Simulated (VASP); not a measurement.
# BeAu (P2_13) in VASP: a series of runs

BeAu is run at these levels: PBEsol+D3(BJ); tasks: single point, relaxation of cell and atoms.

All numbers are computed with VASP 6.6.1; they aren't measurements. Logs are shortened: lines on timing, memory, paths and dates and some standing lists are left out, and cuts for length are marked.

### 1 The cell of the first run

It takes space group P2_13 (No. 198, cubic). Conventional cell: a = 4.608 Å, b = 4.608 Å, c = 4.608 Å, α = 90.00°, β = 90.00°, γ = 90.00°. Be (site symmetry 3) has 7 Au at 2.46 to 2.47 Å and 6 Be at 2.85 Å within 3.3 Å. Within 3.3 Å of Au (site symmetry 3) lie 7 Be at 2.46 to 2.47 Å and 6 Au at 2.85 Å.

### 2 Single point, PBEsol+D3(BJ)

INCAR reads:

```
SYSTEM = BeAu
  PREC = Accurate
  ENCUT = 520
  EDIFF = 1E-6
  ISMEAR = 0
  SIGMA = 0.1
  LREAL = .FALSE.
  LASPH = .TRUE.
  NELM = 60
  ALGO = Normal
  ISIF = 2
  LWAVE = .FALSE.
  LCHARG = .TRUE.
  GGA = PS
  IVDW = 12
  LELF = .TRUE.
  LVHAR = .TRUE.
  NBANDS = 36
```

KPOINTS reads:

```
Automatic mesh
0
G
  6 6 6
  0 0 0
```

POSCAR reads:

```
BeAu
1.0
    4.6077216012      0.0000000000      0.0000000000
    0.0000000000      4.6077216012      0.0000000000
    0.0000000000      0.0000000000      4.6077216012
Be Au
4 4
Direct
    0.1540045952      0.3459954048      0.6540045952
    0.3459954048      0.6540045952      0.1540045952
    0.6540045952      0.1540045952      0.3459954048
    0.8459954048      0.8459954048      0.8459954048
    0.8453282884      0.6546717116      0.3453282884
    0.6546717116      0.3453282884      0.8453282884
    0.3453282884      0.8453282884      0.6546717116
    0.1546717116      0.1546717116      0.1546717116
```

Potentials or basis: VASP PAW PBE potentials, release 64 (Be, Au).

The run is started by

```
$ cat potpaw_PBE.64/Be/POTCAR potpaw_PBE.64/Au/POTCAR > POTCAR
$ mpirun -np 1 vasp_std > vasp.out
```

OUTCAR:

```text
SYSTEM = BeAu
   PREC = Accurate
   ENCUT = 520
   EDIFF = 1E-6
   ISMEAR = 0
   LREAL = .FALSE.
   LASPH = .TRUE.
   NELM = 60
   ISIF = 2
   GGA = PS
   IVDW = 12
 IVDW          = 12

 ion  position               nearest neighbor table
   1  0.154  0.346  0.654-   5 2.46   6 2.46   7 2.46   8 2.46   6 2.47   8 2.47   7 2.47
   2  0.346  0.654  0.154-   6 2.46   5 2.46   7 2.46   8 2.46   8 2.47   7 2.47   5 2.47
   3  0.654  0.154  0.346-   7 2.46   6 2.46   5 2.46   8 2.46   8 2.47   5 2.47   6 2.47
   4  0.846  0.846  0.846-   8 2.46   6 2.46   7 2.46   5 2.46   5 2.47   6 2.47   7 2.47
   5  0.845  0.655  0.345-   1 2.46   2 2.46   3 2.46   4 2.46   2 2.47   4 2.47   3 2.47   7 2.85
                             8 2.85   6 2.85   6 2.85   8 2.85   7 2.85
   6  0.655  0.345  0.845-   2 2.46   1 2.46   3 2.46   4 2.46   4 2.47   3 2.47   1 2.47   7 2.85
                             8 2.85   5 2.85   7 2.85   5 2.85   8 2.85
   7  0.345  0.845  0.655-   3 2.46   2 2.46   1 2.46   4 2.46   4 2.47   1 2.47   2 2.47   6 2.85
                             8 2.85   5 2.85   8 2.85   6 2.85   5 2.85
   8  0.155  0.155  0.155-   4 2.46   2 2.46   3 2.46   1 2.46   1 2.47   2 2.47   3 2.47   5 2.85
                             7 2.85   6 2.85   5 2.85   7 2.85   6 2.85

  LATTYP: Found a simple cubic cell.
 ALAT       =     4.6077216012

  Lattice vectors:

 A1 = (   4.6077216012,   0.0000000000,   0.0000000000)
 A2 = (   0.0000000000,   4.6077216012,   0.0000000000)
 A3 = (   0.0000000000,   0.0000000000,   4.6077216012)

Analysis of symmetry for initial positions (statically):
=====================================================================
 Subroutine PRICEL returns:
 Original cell was already a primitive cell.

 Routine SETGRP: Setting up the symmetry group for a
 simple cubic supercell.

 Subroutine GETGRP returns: Found 12 space group operations
 (whereof  3 operations were pure point group operations)
 out of a pool of 48 trial point group operations.

The static configuration has the point symmetry C_3 .
 The point group associated with its full space group is T   .

Analysis of symmetry for dynamics (positions and initial velocities):
=====================================================================
 Subroutine PRICEL returns:
 Original cell was already a primitive cell.

 Routine SETGRP: Setting up the symmetry group for a
 simple cubic supercell.

 Subroutine GETGRP returns: Found 12 space group operations
 (whereof  3 operations were pure point group operations)
 out of a pool of 48 trial point group operations.

The dynamic configuration has the point symmetry C_3 .
 The point group associated with its full space group is T   .

[... 119 lines left out ...]
   PSTRESS=    0.0 pullay stress
   NELECT =      52.0000    total number of electrons
   NUPDOWN=      -1.0000    fix difference up-down
   EMIN   =  10.00;   EMAX   =-10.00  energy-range for DOS
   EFERMI =   0.00;   METHOD = LEGACY
   ISMEAR =     0;   SIGMA  =   0.10  broadening in eV -4-tet -1-fermi 0-gaus
   EFERMI_NEDOS =   21; number of points for ismear=-14 and -15
   IALGO  =     38    algorithm
   IMIX   =      4    mixing-type and parameters
     AMIX     =   0.40;   BMIX     =  1.00
     AMIX_MAG =   1.60;   BMIX_MAG =  1.00
  volume/ion in A,a.u.               =      12.23        82.52
  Fermi-wavevector in a.u.,A,eV,Ry     =   1.326141  2.506043 23.927887  1.758650
  Thomas-Fermi vector in A             =   2.455550
   LORBIT       =      0    0 simple, 1 ext, 2 COOP (PROOUT), +10 PAW based schemes
   GGA     = PS    functional components
   LHFCALC =     F    Hartree Fock is set to
   AEXX    =    0.0000 exact exchange contribution
   IVDW    =    12    specifies the selected vdW correction
   LEPSILON=     F    determine dielectric tensor
   LRPA    =     F    only Hartree local field effects (RPA)
 non-spin polarized calculation
 Gauss-broadening in eV      SIGMA  =   0.10
  energy-cutoff  :      520.00
  volume of cell :       97.83
 maximum number of plane-waves:      2666
 NGX is ok and might be reduce to    36
   NGX = 17   NGY = 17   NGZ = 17

 number of electron      51.9999993 magnetization

 Free energy of the ion-electron system (eV)
  ---------------------------------------------------
  ext. energy  EPLUGINS =         0.00000000
  ---------------------------------------------------
  free energy    TOTEN  =       -33.30950155 eV

  energy without entropy =      -33.29668348  energy(sigma->0) =      -33.30309251

 E-fermi :   9.5048     XC(G=0): -12.2605

 val. band max:        9.4583772278   @ k =   0.1667   0.1667   0.1667
 cond. band min:       9.5064265346   @ k =   0.5000   0.3333   0.3333
 fundamental gap:      0.0480493068
 Fermi energy:         9.5048420337

 k-point     1 :       0.0000    0.0000    0.0000
  band No.  band energies     occupation
      1      -1.7128      2.00000
      2       1.8100      2.00000
      3       1.8100      2.00000
      4       1.8100      2.00000
      5       2.5772      2.00000
      6       2.5772      2.00000
[... 925 lines left out ...]
     35      16.6815      0.00000
     36      16.6815      0.00000

------------------------ aborting loop because EDIFF is reached ----------------------------------------

 Edisp (eV)   -3.67162

 E8    (eV) :    -2.3542

  FORCE on cell =-STRESS in cart. coord.  units (eV):
  Direction    XX          YY          ZZ          XY          YZ          ZX
  --------------------------------------------------------------------------------------
  -------------------------------------------------------------------------------------
  Total      -0.11314    -0.11314    -0.11314    -0.00000     0.00000    -0.00000
  in kB      -1.85299    -1.85299    -1.85299    -0.00000     0.00000    -0.00000
  external pressure =       -1.85 kB  Pullay stress =        0.00 kB

 VOLUME and BASIS-vectors are now :
 -----------------------------------------------------------------------------
  energy-cutoff  :      520.00
  volume of cell :       97.83
      direct lattice vectors                 reciprocal lattice vectors
     4.607721601  0.000000000  0.000000000     0.217027001  0.000000000  0.000000000
     0.000000000  4.607721601  0.000000000     0.000000000  0.217027001  0.000000000
     0.000000000  0.000000000  4.607721601     0.000000000  0.000000000  0.217027001

 POSITION                                       TOTAL-FORCE (eV/Angst)
 -----------------------------------------------------------------------------------
      0.70961      1.59425      3.01347        -0.004461      0.004461     -0.004461
      1.59425      3.01347      0.70961         0.004461     -0.004461     -0.004461
      3.01347      0.70961      1.59425        -0.004461     -0.004461      0.004461
      3.89811      3.89811      3.89811         0.004461      0.004461      0.004461
      3.89504      3.01654      1.59118        -0.006565      0.006565     -0.006565
      3.01654      1.59118      3.89504         0.006565     -0.006565     -0.006565
      1.59118      3.89504      3.01654        -0.006565     -0.006565      0.006565
      0.71268      0.71268      0.71268         0.006565      0.006565      0.006565
 -----------------------------------------------------------------------------------
    total drift:                                0.000000      0.000000     -0.000000

  FREE ENERGIE OF THE ION-ELECTRON SYSTEM (eV)
  ---------------------------------------------------
  free  energy   TOTEN  =       -36.9811242523 eV

  energy  without entropy=      -36.9683061756  energy(sigma->0) =      -36.97471521
```

It took 63 s on 1 thread of Intel Xeon Platinum 8375C at 2.90GHz (Ice Lake), shared host; peak memory 0.25 GiB.

Results:

```
Free energy                : -36.9811 eV
Pressure                   : -0.2 GPa
Largest force              : 0.011 eV/Å
Band gap on the k mesh     : zero (bands 26 and 27 overlap by 1.99 eV)
Dispersion energy per atom : -0.459 eV
```

Forces on the atoms (eV/Å):
```
Be  -0.004  0.004 -0.004
Be   0.004 -0.004 -0.004
Be  -0.004 -0.004  0.004
Be   0.004  0.004  0.004
Au  -0.007  0.007 -0.007
Au   0.007 -0.007 -0.007
Au  -0.007 -0.007  0.007
Au   0.007  0.007  0.007
```

Levels at points of the mesh, in eV from the Fermi level:
| k point | band 24 | band 25 | band 26 | band 27 | band 28 | band 29 |
| --- | --- | --- | --- | --- | --- | --- |
| (0.00, 0.00, 0.00) | -2.41 | -0.44 | -0.44 | -0.44 | 4.44 | 4.44 |
| (0.50, 0.00, 0.00) | -1.98 | -0.50 | -0.50 | 1.08 | 1.08 | 3.05 |
| (0.50, 0.50, 0.00) | -3.61 | 0.26 | 0.26 | 1.20 | 1.20 | 3.65 |
| (0.50, 0.50, 0.50) | -3.59 | -1.73 | -1.73 | -1.73 | -1.73 | 7.06 |

Caveat: the PAW data sets were made with another functional, which shifts forces and pressure a little; spin-orbit coupling is left out, which moves the levels of the heavy elements.

### 3 Relaxation of cell and atoms, PBEsol+D3(BJ)

This run uses another cell than the first one, of 12.87 Å³/atom.

INCAR reads:

```
SYSTEM = BeAu
ALGO = Normal
EDIFF = 1E-6
EDIFFG = -0.005
ENCUT = 600
GGA = PS
IBRION = 2
ISIF = 3
ISMEAR = 0
IVDW = 12
LASPH = .True.
LCHARG = .False.
LREAL = .False.
LWAVE = .False.
NELM = 100
NSW = 80
PREC = Accurate
SIGMA = 0.1
```

KPOINTS reads:

```
k-points
0
Gamma
  6 6 6
  0 0 0
```

POSCAR reads:

```
BeAu
1.0
    4.6869905800      0.0000000000      0.0000000000
    0.0000000000      4.6869905800      0.0000000000
    0.0000000000      0.0000000000      4.6869905800
Be Au
4 4
Direct
    0.1539478900      0.3460521100      0.6539478900
    0.3460521100      0.6539478900      0.1539478900
    0.6539478900      0.1539478900      0.3460521100
    0.8460521100      0.8460521100      0.8460521100
    0.8470658300      0.6529341700      0.3470658300
    0.6529341700      0.3470658300      0.8470658300
    0.3470658300      0.8470658300      0.6529341700
    0.1529341700      0.1529341700      0.1529341700
```

Potentials or basis: VASP PAW PBE potentials, release 64 (Be, Au).

The run is started by

```
$ cat potpaw_PBE.64/Be/POTCAR potpaw_PBE.64/Au/POTCAR > POTCAR
$ mpirun -np 1 vasp_std > vasp.out
```

Wall time 6.7 min (1 thread of Intel Xeon Platinum 8375C at 2.90GHz (Ice Lake), shared host); peak memory 0.3 GiB.

Results (log left out):

- Free energy: -36.9812 eV
- Relaxed volume: 12.22 Å³/atom
- Relaxed cell: a = 4.607 Å, b = 4.607 Å, c = 4.607 Å, α = 90.00°, β = 90.00°, γ = 90.00°
- Space group after relaxing (to 0.1 Å): P2_13 (No. 198)
- Energy gained by relaxing: 17.8 meV/atom
- Ionic steps: 9
- Pressure after relaxing: 0.0 GPa
- Band gap on the k mesh: zero (bands 26 and 27 overlap by 2.00 eV)
- Dispersion energy per atom: -0.459 eV

Forces in eV/Å, atoms in the order of the input:
```
Be  -0.002  0.002 -0.002
Be   0.002 -0.002 -0.002
Be  -0.002 -0.002  0.002
Be   0.002  0.002  0.002
Au   0.000  0.000  0.000
Au   0.000  0.000  0.000
Au   0.000  0.000  0.000
Au   0.000  0.000  0.000
```

Step by step:
```csv
step,energy change (eV),largest force (eV/Å),pressure (GPa),volume (Å³)
1,0.0000,0.0333,-8.26,102.96
2,-0.0174,0.1080,9.34,93.39
3,-0.1399,0.0674,-0.06,97.83
4,-0.1399,0.0684,0.12,97.73
5,-0.1406,0.0554,0.15,97.72
6,-0.1419,0.0157,0.15,97.69
7,-0.1420,0.0036,0.16,97.68
8,-0.1418,0.0017,-0.37,97.97
9,-0.1421,0.0029,0.00,97.76
```

Final structure:
```xyz
8
Lattice="4.6067 0.0000 0.0000 0.0000 4.6067 0.0000 0.0000 0.0000 4.6067" Properties=species:S:1:pos:R:3 pbc="T T T"
Be    0.7090    1.5944    3.0123
Be    1.5944    3.0123    0.7090
Be    3.0123    0.7090    1.5944
Be    3.8977    3.8977    3.8977
Au    3.8927    3.0173    1.5894
Au    3.0173    1.5894    3.8927
Au    1.5894    3.8927    3.0173
Au    0.7140    0.7140    0.7140
```

Levels at points of the mesh, in eV from the Fermi level:
```csv
k point,band 23,band 24,band 25,band 26,band 27,band 28,band 29,band 30
"(0.00, 0.00, 0.00)",-2.41,-2.41,-0.45,-0.45,-0.45,4.44,4.44,4.78
"(0.50, 0.00, 0.00)",-1.98,-1.98,-0.49,-0.49,1.08,1.08,3.05,3.05
"(0.50, 0.50, 0.00)",-3.61,-3.61,0.27,0.27,1.20,1.20,3.65,3.65
"(0.50, 0.50, 0.50)",-3.60,-3.60,-1.73,-1.73,-1.73,-1.73,7.06,7.06
```

Caveat: the PAW data sets were made with another functional, which shifts forces and pressure a little; spin-orbit coupling is left out, which moves the levels of the heavy elements.

The gap in the log of VASP goes by the Fermi energy; the results here count the filled bands.